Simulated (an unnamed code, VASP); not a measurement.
# CaS (Oldhamite) in two plane-wave programs

Wanted: the spread between two codes on one cell, functional and k mesh. The cell is taken from a series of runs on this material, whose earlier steps may have relaxed, scaled, displaced or heated it; both programs get it as it stands.

Calculated with the unnamed code; plane waves, with VASP 6.6.1 beside it; HSE06.

## (1) Starting point

Symmetry: Fm-3m, No. 225, cubic system. Conventional cell: a = 5.712 Å, b = 5.712 Å, c = 5.712 Å, α = 90.00°, β = 90.00°, γ = 90.00°. Nearest to Ca lie 6 S at 2.86 Å. Nearest to S lie 6 Ca at 2.86 Å. Farther neighbours and most contacts between anions are not listed.

## (2) the unnamed code: single point, HSE06

The unnamed code runs on its PAW soft_1 files.

A single point takes one fixed geometry, so differences don't come from the geometry; what else differs is listed under the comparison.

Contents of input.yaml:

```yaml
crystal:
  lattice:
    - [0.0, 2.8560468137, 2.8560468137]
    - [2.8560468137, 0.0, 2.8560468137]
    - [2.8560468137, 2.8560468137, 0.0]
  atoms:
    - { symbol: Ca, position: [0.0, 0.0, 0.0] }
    - { symbol: S, position: [0.5, 0.5, 0.5] }
kpoints:
  mp_grid: { grid: [4, 4, 4] }
  band_path:
    path:
      - [0.0, 0.0, 0.0]
      - [0.5, 0.0, 0.5]
      - [0.625, 0.25, 0.625]
      - [0.375, 0.375, 0.75]
      - [0.5, 0.5, 0.5]
      - [0.5, 0.25, 0.75]
    npoints: 1
hamiltonian:
  xc: hse06
  pseudopotentials: { kind: paw, paw: { folder: soft_1 } }
scf:
  occupations: { method: fixed }
  n_extra_bands: 4
output:
  eigenvalues: true
```

Run with:

```
> dft run input.yaml --threads 24 --pin off --max-ram 82944MiB --backend cuda --events-out ev --progress --plain --runs-dir out --devices 1 --max-vram 78GiB
```

Numbers of over 12 decimals in the logs are rounded to 6 here.

The program printed:

```text
scf.n_extra_bands = 4 over 8 filled bands (N_el = 16.0): the run solves 12 bands
GPUs: using 1 of 1 available (devices: 1).
Engine: dft, aarch64-unknown-linux-gnu
Pseudopotentials: kind: paw
Pseudopotential: Ca, paw, valence charge 10, recommended cutoff 420 eV (normal), soft_1/Ca.paw
Pseudopotential: S, paw, valence charge 6, recommended cutoff 420 eV (normal), soft_1/S.paw
Functional definition: HSE06
  parameter a = 0.25
  parameter omega = 0.11/bohr
  exchange = pbe_x - a*pbe_x_sr(omega) + a*exact_x_sr(omega)
  correlation = pbe_c
davidson cushion auto → on  (no smearing: the cushion is to keep the highest requested band from converging to the state above it; pin scf.eigensolver.cushion to override)
device memory: the entry about to start is reckoned to put 1.8 GiB on a device that reports 180.4 GiB free (of which the cap on the GPU budget leaves the run 78.0 GiB)
GPU FFT provider: cuFFT
GPU libraries: cuBLAS 13.8.1, cuFFT 12.4.0, cuSOLVER 12.3.2
GPU matrix products: emulated (plane waves: as basis.precision tells), large ones in fixed point in workspaces of 1.00 GiB
Crystal: 2 atoms, lattice volume = 46.594 Å³
Basis set: ecut = 420 eV, 941 PW (Γ)
Bands: 12, of which v1, the nominal top of the filled ones, is band 8 counted from 1 (7 counted from 0)
Symmetry: 48 space group operations
Space group: Fm-3m (ITA 225), of the structure as read, at distance tolerance 3.6e-5 Å
k-points: 8 of 64
Non-local potential: Ca, projectors of the file, l = 0: 3, l = 1: 2, l = 2: 2
Non-local potential: S, projectors of the file, l = 0: 2, l = 1: 2, l = 2: 1
PAW form: soft (Blöchl's): semilocal exchange-correlation on the pseudo side does not see the compensation charge
PAW frozen core: Ca, regenerated for the run's functional, and the local potential with it (the file was generated under x = pbe(κ = 0.804, μ = 0.219515), c = pbe(β = 0.066725))
PAW frozen core: S, regenerated for the run's functional, and the local potential with it (the file was generated under x = pbe(κ = 0.804, μ = 0.219515), c = pbe(β = 0.066725))
PAW one-centre angular grid: Ca, 110 points (default); XC on 64 Gauss nodes
PAW one-centre angular grid: S, 110 points (default); XC on 64 Gauss nodes
Initial density: superposition of atomic densities (chi_scale 0.1, normalization cell, long waves kept (reshape's long-wave potential 0.00 eV rms))
Initial wavefunctions: pseudopotential atomic-orbital guess
GPU buffer pool allocated for 19683 grid points (all kernels)
GPU transforms: local potential and band sums: pruned to the plane-wave sphere, on 25×27×27
Functional: x = pbe(κ = 0.804, μ = 0.219515), c = pbe(β = 0.066725), warm-up for x = pbe(κ = 0.804, μ = 0.219515) + 0.25 (exact − pbe) at short range (hse, ω = 0.207870 Å⁻¹), c = pbe(β = 0.066725); HSE06 as pw.x's `hse` composes it (authors' and Libxc's form: `xc: wpbeh`)
SCF iter   1: F=—  HF=-2723.490670 eV  |F-HF|=—  |Δ(HF+E_count)|=         —  Δρ=3.50e-2  dr2=7.61e-1  ethr=1.00e-1  ⟨swp⟩=7.2  Hψ=388  notcnv=0
preconditioner: auto → none  [insulator: Δε(μ)=2.148 eV  Ē_g=8.435 eV  n_scr=14 (ndim 8)  ℏωp=15.4 eV  f_vac=0.000]
SCF iter   2: F=—  HF=-2723.249574 eV  |F-HF|=—  |Δ(HF+E_count)|=   2.41e-1  Δρ=1.29e-2  dr2=1.02e-1  ethr=4.75e-3  ⟨swp⟩=4.5  Hψ=311  notcnv=0
SCF iter   3: F=—  HF=-2723.246370 eV  |F-HF|=—  |Δ(HF+E_count)|=   3.20e-3  Δρ=6.24e-3  dr2=1.35e-2  ethr=6.36e-4  ⟨swp⟩=3.4  Hψ=252  notcnv=0  defer=1
iter 4 solved again at ethr=5.72e-6 eV; its pass at ethr=8.45e-5 eV (dr2=9.16e-4 eV) is discarded
SCF iter   4: F=—  HF=-2723.251512 eV  |F-HF|=—  |Δ(HF+E_count)|=   5.14e-3  Δρ=1.59e-3  dr2=9.37e-4  ethr=5.72e-6  ⟨swp⟩=3.9  Hψ=515  notcnv=0  defer=2
SCF iter   5: F=-2723.252122 eV  HF=-2723.252120 eV  |F-HF|=2.41e-6  |Δ(HF+E_count)|=   6.07e-4  Δρ=1.14e-4  dr2=6.42e-6  ethr=5.72e-6  ⟨swp⟩=3.2  Hψ=281  notcnv=0
SCF 1 stopped early in 5 iterations: F = -2723.252122 eV  dr2 = 6.42e-6
  greatest PAW one-centre occupation: 0.995 electrons in one spin orbital (limit 2), on the Ca atom at site 0 (counted from 0), in its partial waves of l = 0
device memory: the entry about to start is reckoned to put 2.5 GiB on a device that reports 180.3 GiB free (of which the cap on the GPU budget leaves the run 78.0 GiB)
GPU FFT provider: cuFFT
GPU libraries: cuBLAS 13.8.1, cuFFT 12.4.0, cuSOLVER 12.3.2
GPU matrix products: emulated (plane waves: as basis.precision tells), large ones in fixed point in workspaces of 1.00 GiB
Initial density: handed on by an earlier stage of this run
Initial wavefunctions: those handed on with the density
GPU buffer pool allocated for 19683 grid points (all kernels)
GPU transforms: local potential and band sums: pruned to the plane-wave sphere, on 25×27×27
Functional: x = pbe(κ = 0.804, μ = 0.219515) + 0.25 (exact − pbe) at short range (hse, ω = 0.207870 Å⁻¹), c = pbe(β = 0.066725); HSE06 as pw.x's `hse` composes it (authors' and Libxc's form: `xc: wpbeh`)
Exchange kernel: α = 0.2500, screened, ω = 0.2079 Å⁻¹, Wigner–Seitz truncation, v(0) = 1028.2317 eV·Å³, q-mesh 4×4×4, nearest image of the exchange supercell L = 16.16 Å, pair-density grid 15×15×15, without the augmentation charges, whose exchange is taken in its separable form by FFT convolution over the k-point mesh (sized by the pseudopotential files, 24×24×24 at the most), smooth part of the exact exchange by density-matrix convolution in up to 858.7 MiB of GPU memory as planned if the GPU has room (build and FFT work areas not counted)
Frozen-core exchange: fock
SCF iter   1: F=—  HF=-2724.794016 eV  |F-HF|=—  |Δ(HF+E_count)|=         —  Δρ=3.72e-3  dr2=1.18e-2  ethr=4.01e-7  ⟨swp⟩=10.4  Hψ=636  notcnv=0
preconditioner: auto → none  [insulator: Δε(μ)=3.497 eV  Ē_g=11.160 eV  n_scr=14 (ndim 8)  ℏωp=15.4 eV  f_vac=0.000]
SCF iter   2: F=—  HF=-2724.789198 eV  |F-HF|=—  |Δ(HF+E_count)|=   4.82e-3  Δρ=1.46e-3  dr2=1.20e-3  ethr=4.01e-7  ⟨swp⟩=6.6  Hψ=454  notcnv=0  defer=11
SCF iter   3: F=—  HF=-2724.793768 eV  |F-HF|=—  |Δ(HF+E_count)|=   4.57e-3  Δρ=3.11e-4  dr2=5.57e-5  ethr=4.01e-7  ⟨swp⟩=5.2  Hψ=406  notcnv=0
SCF iter   4: F=—  HF=-2724.793758 eV  |F-HF|=—  |Δ(HF+E_count)|=   9.90e-6  Δρ=6.40e-5  dr2=7.49e-6  ethr=2.91e-7  ⟨swp⟩=3.4  Hψ=271  notcnv=0
SCF iter   5: F=-2724.793844 eV  HF=-2724.793844 eV  |F-HF|=8.01e-7  |Δ(HF+E_count)|=   8.63e-5  Δρ=4.98e-5  dr2=1.31e-6  ethr=1.50e-8  ⟨swp⟩=5.5  Hψ=379  notcnv=0  defer=1
SCF 2 stopped early in 5 iterations: F = -2724.793844 eV  dr2 = 1.31e-6
  greatest PAW one-centre occupation: 0.996 electrons in one spin orbital (limit 2), on the Ca atom at site 0 (counted from 0), in its partial waves of l = 0
hybrid outer 1: dexx = +5.906e-3 eV, tail = 1.20e-5 eV
GPU FFT provider: cuFFT
GPU libraries: cuBLAS 13.8.1, cuFFT 12.4.0, cuSOLVER 12.3.2
GPU matrix products: emulated (plane waves: as basis.precision tells), large ones in fixed point in workspaces of 1.00 GiB
GPU buffer pool allocated for 19683 grid points (all kernels)
GPU transforms: local potential and band sums: pruned to the plane-wave sphere, on 25×27×27
Exchange kernel: α = 0.2500, screened, ω = 0.2079 Å⁻¹, Wigner–Seitz truncation, v(0) = 1028.2317 eV·Å³, q-mesh 4×4×4, nearest image of the exchange supercell L = 16.16 Å, pair-density grid 15×15×15, without the augmentation charges, whose exchange is taken in its separable form by FFT convolution over the k-point mesh (sized by the pseudopotential files, 24×24×24 at the most), smooth part of the exact exchange by density-matrix convolution in up to 858.7 MiB of GPU memory as planned if the GPU has room (build and FFT work areas not counted)
Frozen-core exchange: fock
SCF iter   1: F=—  HF=-2724.793855 eV  |F-HF|=—  |Δ(HF+E_count)|=         —  Δρ=3.68e-5  dr2=7.95e-7  ethr=3.74e-7  ⟨swp⟩=3.9  Hψ=268  notcnv=0
preconditioner: auto → none  [insulator: Δε(μ)=3.432 eV  Ē_g=11.038 eV  n_scr=14 (ndim 8)  ℏωp=15.4 eV  f_vac=0.000]
iter 2 solved again at ethr=1.06e-10 eV; its pass at ethr=3.88e-9 eV (dr2=1.70e-8 eV) is discarded
SCF iter   2: F=-2724.793855 eV  HF=-2724.793855 eV  |F-HF|=2.04e-9  |Δ(HF+E_count)|=   2.83e-7  Δρ=8.52e-6  dr2=2.85e-8  ethr=1.06e-10  ⟨swp⟩=3.1  Hψ=569  notcnv=0
SCF 3 converged in 2 iterations: F = -2724.793855 eV  dr2 = 2.85e-8
hybrid outer 2: dexx = +1.094e-7 eV, tail = 6.01e-8 eV, Δε = 2.43e-3 eV (about 2.24e-4 eV left of the loop's levels)
the search or the solves at the SCF's close seem to have found levels that the self-consistency loop had missed (the run counts 2). By its estimate they hold under 1e-12 electrons; where the run keeps them, the occupations were computed again with them
device memory: the entry about to start is reckoned to put 0.3 GiB on a device that reports 182.5 GiB free (of which the cap on the GPU budget leaves the run 78.0 GiB)
NSCF: frozen V_eff on 6 k-points
hybrid SCF converged: 2 outer / 7 inner (+5 warm-up), last move |dexx| = 1.09e-7 eV, tail = 6.01e-8 eV
Stability not checked: this state was not tested for a lower state beside it, because the functional holds exact exchange (a hybrid, or Hartree-Fock), whose exchange loop this test does not read (fock_operator; see scf.lower_state_search)
Free energy (F): -2724.793855 eV
Frozen-core exchange: fock
Harris-Foulkes:  -2724.793855 eV  (|F-HF|=2.04e-9)
Internal energy: -2724.793855 eV  (E = F + TS)
E sigma→0 (E₀):  -2724.793855 eV
Fermi energy:    5.266199 eV
--- Per-component energies (eV) ---
  E_band       = -164.001103
  E_kinetic    = 360.795806
  E_local      = -832.876621  (includes V_loc(G=0)·N_el)
  E_nonlocal   = 123.542826
  E_hartree    = 268.423800
  E_xc         = -175.233961
  E_vxc        = -194.273033  (∫ρ·V_xc dr)
  E_exx        = -40.153396  (= α·E_x^exact, valence–valence)
  E_paw        = -1478.275824  (= ΣΔE_a)
  E_vpaw       = -77.729374  (= ΣTr[D̂ρ^β])
  E_aug_tail   = -0.000005  (compensation charges beyond the density's cutoff)
  E_ewald      = -950.770908
  E_core_change = -0.245574  (= ΣΔE_core)
  E_smearing   = -0.000000  (= −TS)
  E_closure    = -0.000000  (closes the sum)
  Σ components = -2724.793855   (vs F -2724.793855, Δ=0.00e0)
--- Band table (eV; the first three rows and the last of 8) ---
  k-point 0: bands = [... 4 lower, -7.1957, 5.2662, 5.2662, 5.2662, 10.3925, 10.7437, 10.7437, 10.7437]
  k-point 1: bands = [... 4 lower, -6.7793, 3.3272, 4.5898, 4.5898, 10.7124, 11.6430, 11.6430, 12.7121]
  k-point 2: bands = [... 4 lower, -6.3087, 1.9243, 4.0705, 4.0705, 11.4262, 12.8832, 13.1208, 13.1208]
  k-point 7: bands = [... 4 lower, -6.3761, 3.3226, 3.3226, 3.6133, 11.3971, 11.3971, 12.5897, 13.3072]
```

The job ended after 3.2 s (1 × NVIDIA GB200 (shared by up to 2 runs) with 24 threads of Arm Neoverse V2, shared host; peak memory 1.1 GiB).

## (3) VASP: single point, HSE06

The same cell, functional and mesh now go to VASP, with its own data sets.

Lines of VASP's logs that name or quote its potential files are left out.

The run reads the wave functions of an earlier VASP run, which isn't shown here.

Contents of INCAR:

```
SYSTEM = CaS
PREC = Accurate
ENCUT = 400
EDIFF = 1E-06
NELM = 100
ISMEAR = 0
SIGMA = 0.01
LREAL = .FALSE.
ALGO = Normal
LHFCALC = .TRUE.
AEXX = 0.25
GGA = PE
HFSCREEN = 0.208
LASPH = .TRUE.
NBANDS = 14
PRECFOCK = Fast
LORBIT = 11
LWAVE = .FALSE.
LCHARG = .FALSE.
KPAR = 4
ISIF = 2
```

Contents of POSCAR:

```
CaS
1.0
    0.0000000000      2.8560468137      2.8560468137
    2.8560468137      0.0000000000      2.8560468137
    2.8560468137      2.8560468137      0.0000000000
Ca S
1 1
Direct
    0.0000000000      0.0000000000      0.0000000000
    0.5000000000      0.5000000000      0.5000000000
```

Contents of KPOINTS:

```
Automatic mesh
0
Gamma
4 4 4
0 0 0
```

The projector-augmented-wave data sets are Ca_sv and S (PBE family, release 64).

Run with:

```
> mpirun -np 4 vasp_std
```

The program printed:

```text
[banner, memory and clock lines left out]
running    4 mpi-ranks, on    1 nodes
 distrk:  each k-point on    1 cores,    4 groups
 distr:  one band on    1 cores,    1 groups

 POSCAR found type information on POSCAR CaS
 POSCAR found :  2 types and       2 ions
 LDA part: xc-table for (Slater+PW92), standard interpolation
 found WAVECAR, reading the header
 POSCAR, INCAR and KPOINTS ok, starting setup
 FFT: planning ... GRIDC
 FFT: planning ... GRID_SOFT
 FFT: planning ... GRID
 reading WAVECAR
 the WAVECAR file was read successfully
 initial charge from wavefunction
 entering main loop
       N       E                     dE             d eps       ncg     rms          rms(c)
DAV:   1    -0.116510181814E+02   -0.11651E+02   -0.18259E-01   254   0.363E+00    0.111E+00
DAV:   2    -0.116519031213E+02   -0.88494E-03   -0.14943E-02   260   0.111E+00    0.749E-01
DAV:   3    -0.116505988855E+02    0.13042E-02   -0.17534E-03   274   0.392E-01    0.487E-01
DAV:   4    -0.116503546018E+02    0.24428E-03   -0.45103E-04   344   0.179E-01    0.297E-01
DAV:   5    -0.116502664110E+02    0.88191E-04   -0.62423E-05   300   0.634E-02    0.157E-01
DAV:   6    -0.116502331207E+02    0.33290E-04   -0.18183E-05   284   0.294E-02    0.763E-02
DAV:   7    -0.116502223274E+02    0.10793E-04   -0.58122E-06   278   0.163E-02    0.351E-02
DAV:   8    -0.116502188181E+02    0.35093E-05   -0.14978E-06   238   0.971E-03    0.160E-02
DAV:   9    -0.116502177439E+02    0.10742E-05   -0.63194E-07   184   0.683E-03    0.699E-03
DAV:  10    -0.116502174946E+02    0.24934E-06   -0.28488E-07   148   0.458E-03
   1 F= -.11650217E+02 E0= -.11650217E+02  d E =-.393969-113
```

Hardware: 4 MPI ranks of Intel Xeon Platinum 8488C (Sapphire Rapids), shared host.

OUTCAR, selected parts (step 3):

```text
ion  position               nearest neighbor table
   1  0.000  0.000  0.000-   2 2.86   2 2.86   2 2.86   2 2.86   2 2.86   2 2.86
   2  0.500  0.500  0.500-   1 2.86   1 2.86   1 2.86   1 2.86   1 2.86   1 2.86

  LATTYP: Found a face centered cubic cell.
 ALAT       =     5.7120936274

 Subroutine GETGRP returns: Found 48 space group operations
 (whereof 48 operations were pure point group operations)

The static configuration has the point symmetry O_h .

 Found      8 irreducible k-points:

   k-points           NKPTS =      8   k-points in BZ     NKDIM =     64   number of bands    NBANDS=     14

   dimension x,y,z NGX =    28 NGY =   28 NGZ =   28
   dimension x,y,z NGXF=    56 NGYF=   56 NGZF=   56

   ENCUT  =  400.0 eV  29.40 Ry    5.42 a.u.   6.59  6.59  6.59*2*pi/ulx,y,z

   NELECT =      16.0000    total number of electrons

 k-points in reciprocal lattice and weights: Automatic mesh
   0.00000000  0.00000000  0.00000000       0.016
   0.25000000  0.00000000  0.00000000       0.125
   0.50000000  0.00000000  0.00000000       0.062
   0.25000000  0.25000000  0.00000000       0.094
   0.50000000  0.25000000  0.00000000       0.375
  -0.25000000  0.25000000  0.00000000       0.188
   0.50000000  0.50000000  0.00000000       0.047
  -0.25000000  0.50000000  0.25000000       0.094

  exchange ACFDT corr.  =         0.00000000  see jH, gK, PRB 81, 115126

 average (electrostatic) potential at core
       1 -40.5132       2 -83.1719

 E-fermi :   2.1985

 k-point     1 :       0.0000    0.0000    0.0000
  band No.  band energies     occupation
    ...
      4     -19.6791      2.00000
      5     -10.4324      2.00000
      6       2.0394      2.00000
      7       2.0394      2.00000
      8       2.0394      2.00000
      9       7.1577      0.00000
     10       7.5182      0.00000
     11       7.5182      0.00000
     12       7.5182      0.00000
     13       8.1810      0.00000
    ...

 k-point     2 :       0.2500    0.0000    0.0000
  band No.  band energies     occupation
    ...
      4     -19.6845      2.00000
      5     -10.0131      2.00000
      6       0.0967      2.00000
      7       1.3606      2.00000
      8       1.3606      2.00000
      9       7.4850      0.00000
     10       8.4224      0.00000
     11       8.4224      0.00000
     12       9.4829      0.00000
     13       9.6894      0.00000
    ...

 k-point     3 :       0.5000    0.0000    0.0000
  band No.  band energies     occupation
    ...
      4     -19.6899      2.00000
      5      -9.5395      2.00000
      6      -1.3088      2.00000
      7       0.8399      2.00000
      8       0.8399      2.00000
      9       8.1990      0.00000
     10       9.6657      0.00000
     11       9.9083      0.00000
     12       9.9083      0.00000
     13      11.9843      0.00000
    ...

  Total       -0.0524676     -0.0524676     -0.0524676      0.0000000     -0.0000000      0.0000000
  in kB       -1.8041647     -1.8041647     -1.8041647      0.0000000     -0.0000000      0.0000000
  external PRESSURE =      -1.8041647 kB  Pullay stress =       0.0000000 kB

  energy-cutoff  :      400.00
  volume of cell :       46.59
      direct lattice vectors                 reciprocal lattice vectors
     0.000000000  2.856046814  2.856046814    -0.175067158  0.175067158  0.175067158
     2.856046814  0.000000000  2.856046814     0.175067158 -0.175067158  0.175067158
     2.856046814  2.856046814  0.000000000     0.175067158  0.175067158 -0.175067158

 POSITION                                       TOTAL-FORCE (eV/Angst)
 -----------------------------------------------------------------------------------
      0.00000      0.00000      0.00000         0.000000     -0.000000     -0.000000
      2.85605      2.85605      2.85605        -0.000000      0.000000      0.000000
 -----------------------------------------------------------------------------------
    total drift:                               -0.000000     -0.000000     -0.000000

  FREE ENERGIE OF THE ION-ELECTRON SYSTEM (eV)
  ---------------------------------------------------
  free  energy   TOTEN  =       -11.6502174946 eV

  energy  without entropy=      -11.6502174946  energy(sigma->0) =      -11.65021749

 total charge
# of ion       s       p       d       tot
------------------------------------------
    1        2.028   5.862   0.201   8.091
    2        1.306   2.497   0.000   3.802
--------------------------------------------------
tot          3.334   8.358   0.201  11.893

[... 3 further parts left out ...]
```

The k-mesh is coarse for exact exchange; levels may shift by about 0.1 eV on a finer one.

## (4) Side by side

Known differences besides the potentials themselves: exact exchange at q = 0 is treated differently, which shows on coarse meshes; VASP keeps PBE cores, the unnamed code makes them for the functional; fixed occupations in the unnamed code, narrow Gaussian smearing in VASP; the cutoff is 420 eV in the unnamed code and 400 eV in VASP; VASP takes a coarser grid for exact exchange (PRECFOCK = Fast). Total energies have different zeros and are not compared.

Both answers:

```csv
quantity,unnamed code,VASP,difference
gap on the k mesh (eV),3.431,3.424,+0.007
```

A gap on the mesh is an upper bound, since the band edges may lie between its points.

## (5) Results

```yaml
difference_in_gap_on_the_k_mesh_single_point_hse06: 0.0071 eV
```

What this shows: The difference in gap on the k mesh is 0.0071 eV (single point, HSE06), within the 0.08 eV picked in this series as the mark of a large difference. Such differences can come from data sets, numerical settings and the points named under the comparisons, not from the functional's error against experiment.

[Lines on the potential files, build, host, timing and source positions are cut from VASP's logs without a mark.]

[Logs are printed without paths, hosts, clocks, repeated set-up lines and the standing remarks that a program may print on its own settings, such as how far it seeks lower states.]

[Hosts, paths, dates, database ids (printed as entryN), source tags and the programs' standing remarks are cut or masked in the printed files.]

[VASP runs that did not converge can be left out without a line of their own.]
